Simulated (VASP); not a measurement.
# YSb in VASP: further runs, part 2 of 2

VASP 6.6.1.

### 3 Single point, r2SCAN (strain +0.050 along x and y, +0.050 along z)

POSCAR reads:

```
YSb
1.0
    0.0000000000      3.2497500000      3.2497500000
    3.2497500000      0.0000000000      3.2497500000
    3.2497500000      3.2497500000      0.0000000000
Y Sb
1 1
Direct
    0.5000000000      0.5000000000      0.5000000000
    0.0000000000      0.0000000000      0.0000000000
```

INCAR.step1 reads:

```
PREC = Accurate
ENCUT = 520
ISMEAR = 0
SIGMA = 0.15
LREAL = F
LASPH = T
NELM = 100
NBANDS = 15
GGA = PE
ALGO = Normal
EDIFF = 1E-4
LWAVE = T
LCHARG = F
```

INCAR.step2 reads:

```
PREC = Accurate
ENCUT = 520
EDIFF = 1E-6
ISMEAR = 0
SIGMA = 0.15
LREAL = F
LASPH = T
NELM = 100
ALGO = Normal
ISIF = 2
LWAVE = F
LCHARG = F
METAGGA = R2SCAN
LMIXTAU = T
NBANDS = 15
ISTART = 1
```

KPOINTS reads:

```
regular mesh
0
Gamma
  14 14 14
```

Potentials or basis: VASP PAW PBE potentials, release 64 (Y_sv, Sb).

Run with:

```sh
cat potpaw_PBE.64/Y_sv/POTCAR potpaw_PBE.64/Sb/POTCAR > POTCAR
cp INCAR.step1 INCAR
mpirun -np 1 vasp_std > vasp.out
cp INCAR.step2 INCAR
mpirun -np 1 vasp_std > vasp.out
```

OUTCAR:

```text
PREC = Accurate
   ENCUT = 520
   EDIFF = 1E-6
   ISMEAR = 0
   LREAL = F
   LASPH = T
   NELM = 100
   ISIF = 2
   METAGGA = R2SCAN
   ISTART = 1

 ion  position               nearest neighbor table
   1  0.500  0.500  0.500-   2 3.25   2 3.25   2 3.25   2 3.25   2 3.25   2 3.25
   2  0.000  0.000  0.000-   1 3.25   1 3.25   1 3.25   1 3.25   1 3.25   1 3.25

  LATTYP: Found a face centered cubic cell.
 ALAT       =     6.4995000000

  Lattice vectors:

 A1 = (   0.0000000000,   3.2497500000,   3.2497500000)
 A2 = (   3.2497500000,   0.0000000000,   3.2497500000)
 A3 = (   3.2497500000,   3.2497500000,   0.0000000000)

Analysis of symmetry for initial positions (statically):
=====================================================================
 Subroutine PRICEL returns:
 Original cell was already a primitive cell.

 Routine SETGRP: Setting up the symmetry group for a
 face centered cubic supercell.

 Subroutine GETGRP returns: Found 48 space group operations
 (whereof 48 operations were pure point group operations)
 out of a pool of 48 trial point group operations.

The static configuration has the point symmetry O_h .

Analysis of symmetry for dynamics (positions and initial velocities):
=====================================================================
 Subroutine PRICEL returns:
 Original cell was already a primitive cell.

 Routine SETGRP: Setting up the symmetry group for a
 face centered cubic supercell.

 Subroutine GETGRP returns: Found 48 space group operations
 (whereof 48 operations were pure point group operations)
 out of a pool of 48 trial point group operations.

The dynamic configuration has the point symmetry O_h .

 Subroutine INISYM returns: Found 48 space group operations
 (whereof 48 operations are pure point group operations),
 and found     1 'primitive' translations

[... 115 lines left out ...]
  volume/ion in A,a.u.               =      34.32       231.60
  Fermi-wavevector in a.u.,A,eV,Ry     =   1.007523  1.903942 13.811303  1.015102
  Thomas-Fermi vector in A             =   2.140333
   LORBIT       =      0    0 simple, 1 ext, 2 COOP (PROOUT), +10 PAW based schemes
   METAGGA = R2SCAN    functional components
   LHFCALC =     F    Hartree Fock is set to
   AEXX    =    0.0000 exact exchange contribution
   IVDW    =     0    specifies the selected vdW correction
   LEPSILON=     F    determine dielectric tensor
   LRPA    =     F    only Hartree local field effects (RPA)
 non-spin polarized calculation
 Gauss-broadening in eV      SIGMA  =   0.15
  energy-cutoff  :      520.00
  volume of cell :       68.64
 maximum number of plane-waves:      1868
 NGX is ok and might be reduce to    36
   NGX = 17   NGY = 17   NGZ = 17

 number of electron      16.0000000 magnetization

 Free energy of the ion-electron system (eV)
  ---------------------------------------------------
  ext. energy  EPLUGINS =         0.00000000
  ---------------------------------------------------
  free energy    TOTEN  =       -48.59257137 eV

  energy without entropy =      -48.59067110  energy(sigma->0) =      -48.59162124

 E-fermi :   4.1916     XC(G=0):  -9.4971

 val. band max:        4.1903951006   @ k =   0.0714   0.0714   0.0000
 cond. band min:       4.2465964462   @ k =   0.3571   0.3571   0.0000
 fundamental gap:      0.0562013456
 Fermi energy:         4.1916238181

 k-point     1 :       0.0000    0.0000    0.0000
  band No.  band energies     occupation
      1     -41.0382      2.00000
      2     -20.2794      2.00000
      3     -20.2794      2.00000
      4     -20.2794      2.00000
      5      -5.6990      2.00000
      6       4.4495      0.01506
      7       4.4495      0.01506
      8       4.4495      0.01506
      9       5.3357      0.00000
     10       5.3357      0.00000
     11       5.3357      0.00000
     12       5.6488      0.00000
     13       5.6488      0.00000
     14       7.4881      0.00000
[... 401 lines left out ...]
      2     -20.3033      2.00000
      3     -20.2851      2.00000
      4     -20.2836      2.00000
      5      -5.1604      2.00000
      6       1.6657      2.00000
      7       2.9515      2.00000
      8       3.1984      2.00000
      9       5.2165      0.00000
     10       6.1565      0.00000
     11       6.5457      0.00000
     12       7.2189      0.00000
     13       7.7821      0.00000
     14      10.2635      0.00000
     15      11.0724      0.00000

 [... further k-points ...]
[... 5 lines left out ...]
  --------------------------------------------------------------------------------------
  -------------------------------------------------------------------------------------
  Total       -2.7621241     -2.7621241     -2.7621241     -0.0000000      0.0000000     -0.0000000
  in kB      -64.4724120    -64.4724120    -64.4724120     -0.0000000      0.0000000     -0.0000000
  external PRESSURE =     -64.4724120 kB  Pullay stress =       0.0000000 kB

 VOLUME and BASIS-vectors are now :
 -----------------------------------------------------------------------------
  energy-cutoff  :      520.00
  volume of cell :       68.64
      direct lattice vectors                 reciprocal lattice vectors
     0.000000000  3.249750000  3.249750000    -0.153857989  0.153857989  0.153857989
     3.249750000  0.000000000  3.249750000     0.153857989 -0.153857989  0.153857989
     3.249750000  3.249750000  0.000000000     0.153857989  0.153857989 -0.153857989

 POSITION                                       TOTAL-FORCE (eV/Angst)
 -----------------------------------------------------------------------------------
      3.24975      3.24975      3.24975        -0.000000     -0.000000     -0.000000
      0.00000      0.00000      0.00000         0.000000      0.000000      0.000000
 -----------------------------------------------------------------------------------
    total drift:                                0.000000      0.000000      0.000000

  FREE ENERGIE OF THE ION-ELECTRON SYSTEM (eV)
  ---------------------------------------------------
  free  energy   TOTEN  =       -48.5925713724 eV

  energy  without entropy=      -48.5906711029  energy(sigma->0) =      -48.59162124
```

OSZICAR.step1:

```text
N       E                     dE             d eps       ncg     rms          rms(c)
DAV:   1     0.519159514687E+02    0.51916E+02   -0.68426E+03  3120   0.909E+02
DAV:   2    -0.956550739945E+01   -0.61481E+02   -0.58225E+02  4172   0.202E+02
DAV:   3    -0.136791171684E+02   -0.41136E+01   -0.40698E+01  5484   0.355E+01
DAV:   4    -0.137758159414E+02   -0.96699E-01   -0.96638E-01  3970   0.504E+00
DAV:   5    -0.137778921370E+02   -0.20762E-02   -0.20760E-02  4531   0.672E-01    0.192E+01
DAV:   6    -0.128080237824E+02    0.96987E+00   -0.10668E+00  3548   0.576E+00    0.151E+01
DAV:   7    -0.127379230029E+02    0.70101E-01   -0.55872E-01  4281   0.419E+00    0.561E+00
DAV:   8    -0.127300668761E+02    0.78561E-02   -0.15084E-01  3393   0.229E+00    0.533E-01
DAV:   9    -0.127221853749E+02    0.78815E-02   -0.22267E-02  3435   0.969E-01    0.236E-01
DAV:  10    -0.127220774815E+02    0.10789E-03   -0.15286E-03  3849   0.296E-01    0.217E-01
DAV:  11    -0.127221284504E+02   -0.50969E-04   -0.25206E-04  3918   0.130E-01
   1 F= -.12722128E+02 E0= -.12720765E+02  d E =-.272714E-02
```

Run time: 6.1 min. Hardware: 1 thread of Intel Xeon Platinum 8259CL at 2.50GHz (Skylake/Cascade Lake), shared host; peak memory 0.31 GiB.

Results:

* Free energy: -48.5926 eV
* Pressure: -6.4 GPa
* Band gap on the k mesh: zero (band 8 reaches 4.45 eV, above the bottom of band 9 at 4.06 eV)

Caveat: the cell differs from its parent crystal (strain +0.050 along x and y, +0.050 along z); the PAW data sets were made with another functional, which shifts forces and pressure a little; spin-orbit coupling is left out, which moves the levels of the heavy elements.

### 4 Single point, r2SCAN (strain -0.050 along x and y, -0.025 along z)

POSCAR reads:

```
YSb
1.0
    0.0000000000      2.9402500000      3.0176250000
    2.9402500000      0.0000000000      3.0176250000
    2.9402500000      2.9402500000      0.0000000000
Y Sb
1 1
Direct
    0.5000000000      0.5000000000      0.5000000000
    0.0000000000      0.0000000000      0.0000000000
```

INCAR.step1 reads:

```
SYSTEM = YSb
  ALGO = Normal
  EDIFF = 1E-4
  ENCUT = 520
  GGA = PE
  ISMEAR = 0
  LASPH = .TRUE.
  LCHARG = .FALSE.
  LREAL = .FALSE.
  LWAVE = .TRUE.
  NBANDS = 15
  NELM = 100
  PREC = Accurate
  SIGMA = 0.15
```

INCAR.step2 reads:

```
SYSTEM = YSb
  ALGO = Normal
  EDIFF = 1E-6
  ENCUT = 520
  ISIF = 2
  ISMEAR = 0
  ISTART = 1
  LASPH = .TRUE.
  LCHARG = .TRUE.
  LELF = .TRUE.
  LMIXTAU = .TRUE.
  LREAL = .FALSE.
  LVHAR = .TRUE.
  LWAVE = .FALSE.
  METAGGA = R2SCAN
  NBANDS = 15
  NELM = 100
  PREC = Accurate
  SIGMA = 0.15
```

KPOINTS reads:

```
k-points
0
G
  14 14 14
  0 0 0
```

Run with:

```sh
cat potpaw_PBE.64/Y_sv/POTCAR potpaw_PBE.64/Sb/POTCAR > POTCAR
cp INCAR.step1 INCAR
mpirun -np 1 vasp_std > vasp.out
cp INCAR.step2 INCAR
mpirun -np 1 vasp_std > vasp.out
```

Wall time 7.3 min (1 thread of Intel Xeon Platinum 8259CL at 2.50GHz (Skylake/Cascade Lake), shared host); peak memory 0.37 GiB.

The run converged. Its results:

```
Free energy            : -48.5282 eV
Pressure               : 11.6 GPa
Band gap on the k mesh : zero (band 8 reaches 7.13 eV, above the bottom of band 9 at 5.62 eV)
```

Stress tensor (GPa, compression positive):
```
13.54  0.00  0.00
 0.00 13.54  0.00
 0.00  0.00  7.77
```

Levels at points of the mesh, in eV from the Fermi level:
```
           k point  band 4  band 5  band 6  band 7  band 8  band 9  band 10  band 11  band 12  band 13
(0.00, 0.00, 0.00)  -23.33  -10.83    0.82    0.93    0.93    1.13     1.35     1.35     1.88     2.04
(0.50, 0.00, 0.00)  -23.33   -8.86   -4.82   -2.20   -2.16    3.50     3.58     3.98     3.99     6.76
(0.50, 0.50, 0.00)  -23.39   -9.45   -3.42   -0.70   -0.70   -0.58     2.96     4.01     4.41     4.41
(0.50, 0.00, 0.50)  -23.39   -9.39   -3.25   -0.88   -0.87   -0.58     3.00     4.00     4.32     4.47
```

Caveat: the cell differs from its parent crystal (strain -0.050 along x and y, -0.025 along z); the PAW data sets were made with another functional, which shifts forces and pressure a little; spin-orbit coupling is left out, which moves the levels of the heavy elements.

### 5 Single point, r2SCAN (strain -0.050 along x and y, +0.000 along z)

POSCAR reads:

```
YSb
1.0
    0.0000000000      2.9402500000      3.0950000000
    2.9402500000      0.0000000000      3.0950000000
    2.9402500000      2.9402500000      0.0000000000
Y Sb
1 1
Direct
    0.5000000000      0.5000000000      0.5000000000
    0.0000000000      0.0000000000      0.0000000000
```

INCAR.step1 reads:

```
PREC = Accurate ; ENCUT = 520
ISMEAR = 0 ; SIGMA = 0.15
LREAL = False ; LASPH = True
NELM = 100 ; NBANDS = 15
GGA = PE ; ALGO = Normal
EDIFF = 1E-4 ; LWAVE = True
LCHARG = False
```

INCAR.step2 reads:

```
PREC = Accurate ; ENCUT = 520
EDIFF = 1E-6 ; ISMEAR = 0
SIGMA = 0.15 ; LREAL = False
LASPH = True ; NELM = 100
ALGO = Normal ; ISIF = 2
LWAVE = False ; LCHARG = False
METAGGA = R2SCAN ; LMIXTAU = True
NBANDS = 15 ; ISTART = 1
```

KPOINTS reads:

```
Automatic mesh
0
Gamma
  14 14 14
```

Potentials or basis: VASP PAW PBE potentials, release 64 (Y_sv, Sb).

Run with:

```sh
cat potpaw_PBE.64/Y_sv/POTCAR potpaw_PBE.64/Sb/POTCAR > POTCAR
cp INCAR.step1 INCAR
mpirun -np 1 vasp_std > vasp.out
cp INCAR.step2 INCAR
mpirun -np 1 vasp_std > vasp.out
```

OUTCAR:

```text
PREC = Accurate
   ENCUT = 520
   EDIFF = 1E-6
   ISMEAR = 0
   LREAL = False
   LASPH = True
   NELM = 100
   ISIF = 2
   METAGGA = R2SCAN
   ISTART = 1

 ion  position               nearest neighbor table
   1  0.500  0.500  0.500-   2 2.94   2 2.94   2 2.94   2 2.94   2 3.10   2 3.10
   2  0.000  0.000  0.000-   1 2.94   1 2.94   1 2.94   1 2.94   1 3.10   1 3.10

  LATTYP: Found a body centered tetragonal cell.
 ALAT       =     4.1581414268
 C/A-ratio  =     1.4886458551

  Lattice vectors:

 A1 = (  -2.9402500000,   0.0000000000,   3.0950000000)
 A2 = (   2.9402500000,   0.0000000000,   3.0950000000)
 A3 = (   0.0000000000,   2.9402500000,  -3.0950000000)

Analysis of symmetry for initial positions (statically):
=====================================================================
 Subroutine PRICEL returns:
 Original cell was already a primitive cell.

 Routine SETGRP: Setting up the symmetry group for a
 body centered tetragonal supercell.

 Subroutine GETGRP returns: Found 16 space group operations
 (whereof 16 operations were pure point group operations)
 out of a pool of 16 trial point group operations.

The static configuration has the point symmetry D_4h.

[... 168 lines left out ...]
  band No.  band energies     occupation
      1     -38.0825      2.00000
      2     -17.4295      2.00000
      3     -17.4235      2.00000
      4     -17.4235      2.00000
      5      -4.7391      2.00000
      6       6.6959      0.00000
      7       6.8847      0.00000
      8       6.8847      0.00000
      9       7.0045      0.00000
     10       7.4128      0.00000
     11       7.4128      0.00000
     12       7.7332      0.00000
     13       8.0563      0.00000
     14      11.7475      0.00000
[... 401 lines left out ...]
      2     -17.5022      2.00000
      3     -17.4396      2.00000
      4     -17.4360      2.00000
      5      -3.9843      2.00000
      6       3.2875      2.00000
      7       4.7450      2.00000
      8       5.1994      2.00000
      9       7.1260      0.00000
     10       8.5934      0.00000
     11       9.0937      0.00000
     12      10.0956      0.00000
     13      11.2955      0.00000
     14      13.4036      0.00000
     15      14.7283      0.00000

 [... further k-points ...]
[... 5 lines left out ...]
  --------------------------------------------------------------------------------------
  -------------------------------------------------------------------------------------
  Total        4.2667672      4.2667672      0.9278226      0.0000000     -0.0000000     -0.0000000
  in kB      127.7468979    127.7468979     27.7789832      0.0000000     -0.0000000     -0.0000000
  external PRESSURE =      94.4242597 kB  Pullay stress =       0.0000000 kB

 VOLUME and BASIS-vectors are now :
 -----------------------------------------------------------------------------
  energy-cutoff  :      520.00
  volume of cell :       53.51
      direct lattice vectors                 reciprocal lattice vectors
     0.000000000  2.940250000  3.095000000    -0.170053567  0.170053567  0.161550889
     2.940250000  0.000000000  3.095000000     0.170053567 -0.170053567  0.161550889
     2.940250000  2.940250000  0.000000000     0.170053567  0.170053567 -0.161550889

 POSITION                                       TOTAL-FORCE (eV/Angst)
 -----------------------------------------------------------------------------------
      2.94025      2.94025      3.09500         0.000000     -0.000000      0.000000
      0.00000      0.00000      0.00000        -0.000000      0.000000     -0.000000
 -----------------------------------------------------------------------------------
    total drift:                               -0.000000     -0.000000      0.000000

  FREE ENERGIE OF THE ION-ELECTRON SYSTEM (eV)
  ---------------------------------------------------
  free  energy   TOTEN  =       -48.5712874507 eV

  energy  without entropy=      -48.5684566600  energy(sigma->0) =      -48.56987206
```

OUTCAR.step1:

```text
PREC = Accurate
   ENCUT = 520
   ISMEAR = 0
   LREAL = False
   LASPH = True
[... 654 lines left out ...]
      2.94025      2.94025      3.09500        -0.000000      0.000000      0.000000
      0.00000      0.00000      0.00000         0.000000     -0.000000      0.000000
 -----------------------------------------------------------------------------------
    total drift:                               -0.000000     -0.000000      0.000000

  FREE ENERGIE OF THE ION-ELECTRON SYSTEM (eV)
  ---------------------------------------------------
  free  energy   TOTEN  =       -12.7173967691 eV

  energy  without entropy=      -12.7137987404  energy(sigma->0) =      -12.71559775
```

Run time: 7.1 min. Hardware: 1 thread of Intel Xeon Platinum 8259CL at 2.50GHz (Skylake/Cascade Lake), shared host; peak memory 0.38 GiB.

Results:

| Quantity | Value |
| --- | --- |
| Free energy | -48.5713 eV |
| Pressure | 9.4 GPa |
| Band gap on the k mesh | zero (band 8 reaches 6.88 eV, above the bottom of band 9 at 5.47 eV) |

Stress tensor (GPa, compression positive):
```
12.77  0.00  0.00
 0.00 12.77  0.00
 0.00  0.00  2.78
```

Levels at points of the mesh, in eV from the Fermi level:
```csv
k point,band 6,band 7,band 8,band 9,band 10,band 11
"(0.00, 0.00, 0.00)",0.69,0.87,0.87,0.99,1.40,1.40
"(0.50, 0.00, 0.00)",-4.76,-2.20,-2.13,3.39,3.52,3.88
"(0.50, 0.50, 0.00)",-3.49,-0.64,-0.64,-0.54,2.84,3.87
"(0.50, 0.00, 0.50)",-3.19,-1.00,-0.95,-0.53,2.89,3.87
```

Caveat: the cell differs from its parent crystal (strain -0.050 along x and y, +0.000 along z); the PAW data sets were made with another functional, which shifts forces and pressure a little; spin-orbit coupling is left out, which moves the levels of the heavy elements.

### 6 Single point, r2SCAN (strain -0.025 along x and y, -0.050 along z)

POSCAR reads:

```
YSb
1.0
    0.0000000000      3.0176250000      2.9402500000
    3.0176250000      0.0000000000      2.9402500000
    3.0176250000      3.0176250000      0.0000000000
Y Sb
1 1
Direct
    0.5000000000      0.5000000000      0.5000000000
    0.0000000000      0.0000000000      0.0000000000
```

INCAR.step1 reads:

```
ALGO = Normal ; EDIFF = 1E-4
ENCUT = 520 ; GGA = PE
ISMEAR = 0 ; LASPH = T
LCHARG = F ; LREAL = F
LWAVE = T ; NBANDS = 15
NELM = 100 ; PREC = Accurate
SIGMA = 0.15
```

INCAR.step2 reads:

```
ALGO = Normal ; EDIFF = 1E-6
ENCUT = 520 ; ISIF = 2
ISMEAR = 0 ; ISTART = 1
LASPH = T ; LCHARG = T
LELF = T ; LMIXTAU = T
LREAL = F ; LVHAR = T
LWAVE = F ; METAGGA = R2SCAN
NBANDS = 15 ; NELM = 100
PREC = Accurate ; SIGMA = 0.15
```

KPOINTS reads:

```
k-points
0
Gamma
  14 14 14
```

Potentials or basis: VASP PAW PBE potentials, release 64 (Y_sv, Sb).

Run with:

```sh
cat potpaw_PBE.64/Y_sv/POTCAR potpaw_PBE.64/Sb/POTCAR > POTCAR
cp INCAR.step1 INCAR
mpirun -np 1 vasp_std > vasp.out
cp INCAR.step2 INCAR
mpirun -np 1 vasp_std > vasp.out
```

Wall time 7.3 min (1 thread of Intel Xeon Platinum 8259CL at 2.50GHz (Skylake/Cascade Lake), shared host); peak memory 0.38 GiB.

It converged, with:

| Item | Value |
| --- | --- |
| Free energy | -48.6155 eV |
| Pressure | 9.0 GPa |
| Band gap on the k mesh | zero (band 8 reaches 6.88 eV, above the bottom of band 9 at 5.47 eV) |

Stress tensor (GPa, compression positive):
```
 7.12  0.00  0.00
 0.00  7.12  0.00
 0.00  0.00 12.81
```

Levels at points of the mesh, in eV from the Fermi level:
```tsv
k point	band 5	band 6	band 7	band 8	band 9	band 10	band 11	band 12
(0.00, 0.00, 0.00)	-10.73	0.78	0.78	0.88	1.20	1.20	1.41	1.86
(0.50, 0.00, 0.00)	-8.87	-4.74	-2.16	-2.13	3.42	3.50	3.87	3.92
(0.50, 0.50, 0.00)	-9.31	-3.18	-0.98	-0.98	-0.53	2.96	3.82	4.28
(0.50, 0.00, 0.50)	-9.37	-3.34	-0.81	-0.80	-0.52	2.88	3.85	4.22
```

Caveat: the cell differs from its parent crystal (strain -0.025 along x and y, -0.050 along z); the PAW data sets were made with another functional, which shifts forces and pressure a little; spin-orbit coupling is left out, which moves the levels of the heavy elements.

### 7 Summary

```tsv
cell	gap on the mesh (eV)	pressure (GPa)
a = 4.158 Å, angles 60.0°, 2 atoms	none	14.3
a = 4.596 Å, angles 60.0°, 2 atoms	none	-6.4
a = 4.213, b = 4.213, c = 4.158 Å, angles 60.4, 60.4, 59.1°, 2 atoms	none	11.6
a = 4.269, b = 4.269, c = 4.158 Å, angles 60.9, 60.9, 58.3°, 2 atoms	none	9.4
a = 4.213, b = 4.213, c = 4.268 Å, angles 59.6, 59.6, 60.9°, 2 atoms	none	9.0
```

Alike in all rows: task single point; level r2SCAN; potentials or basis VASP PAW PBE potentials, release 64 (Y_sv, Sb); no spin polarisation; k mesh 14 × 14 × 14; cutoff (eV) 520; smearing gaussian 0.15 eV.

Caveats: the PAW data sets were made with another functional, which shifts forces and pressure a little; spin-orbit coupling is left out, which moves the levels of the heavy elements.

Absolute energies hang on the potentials; compare differences alone.
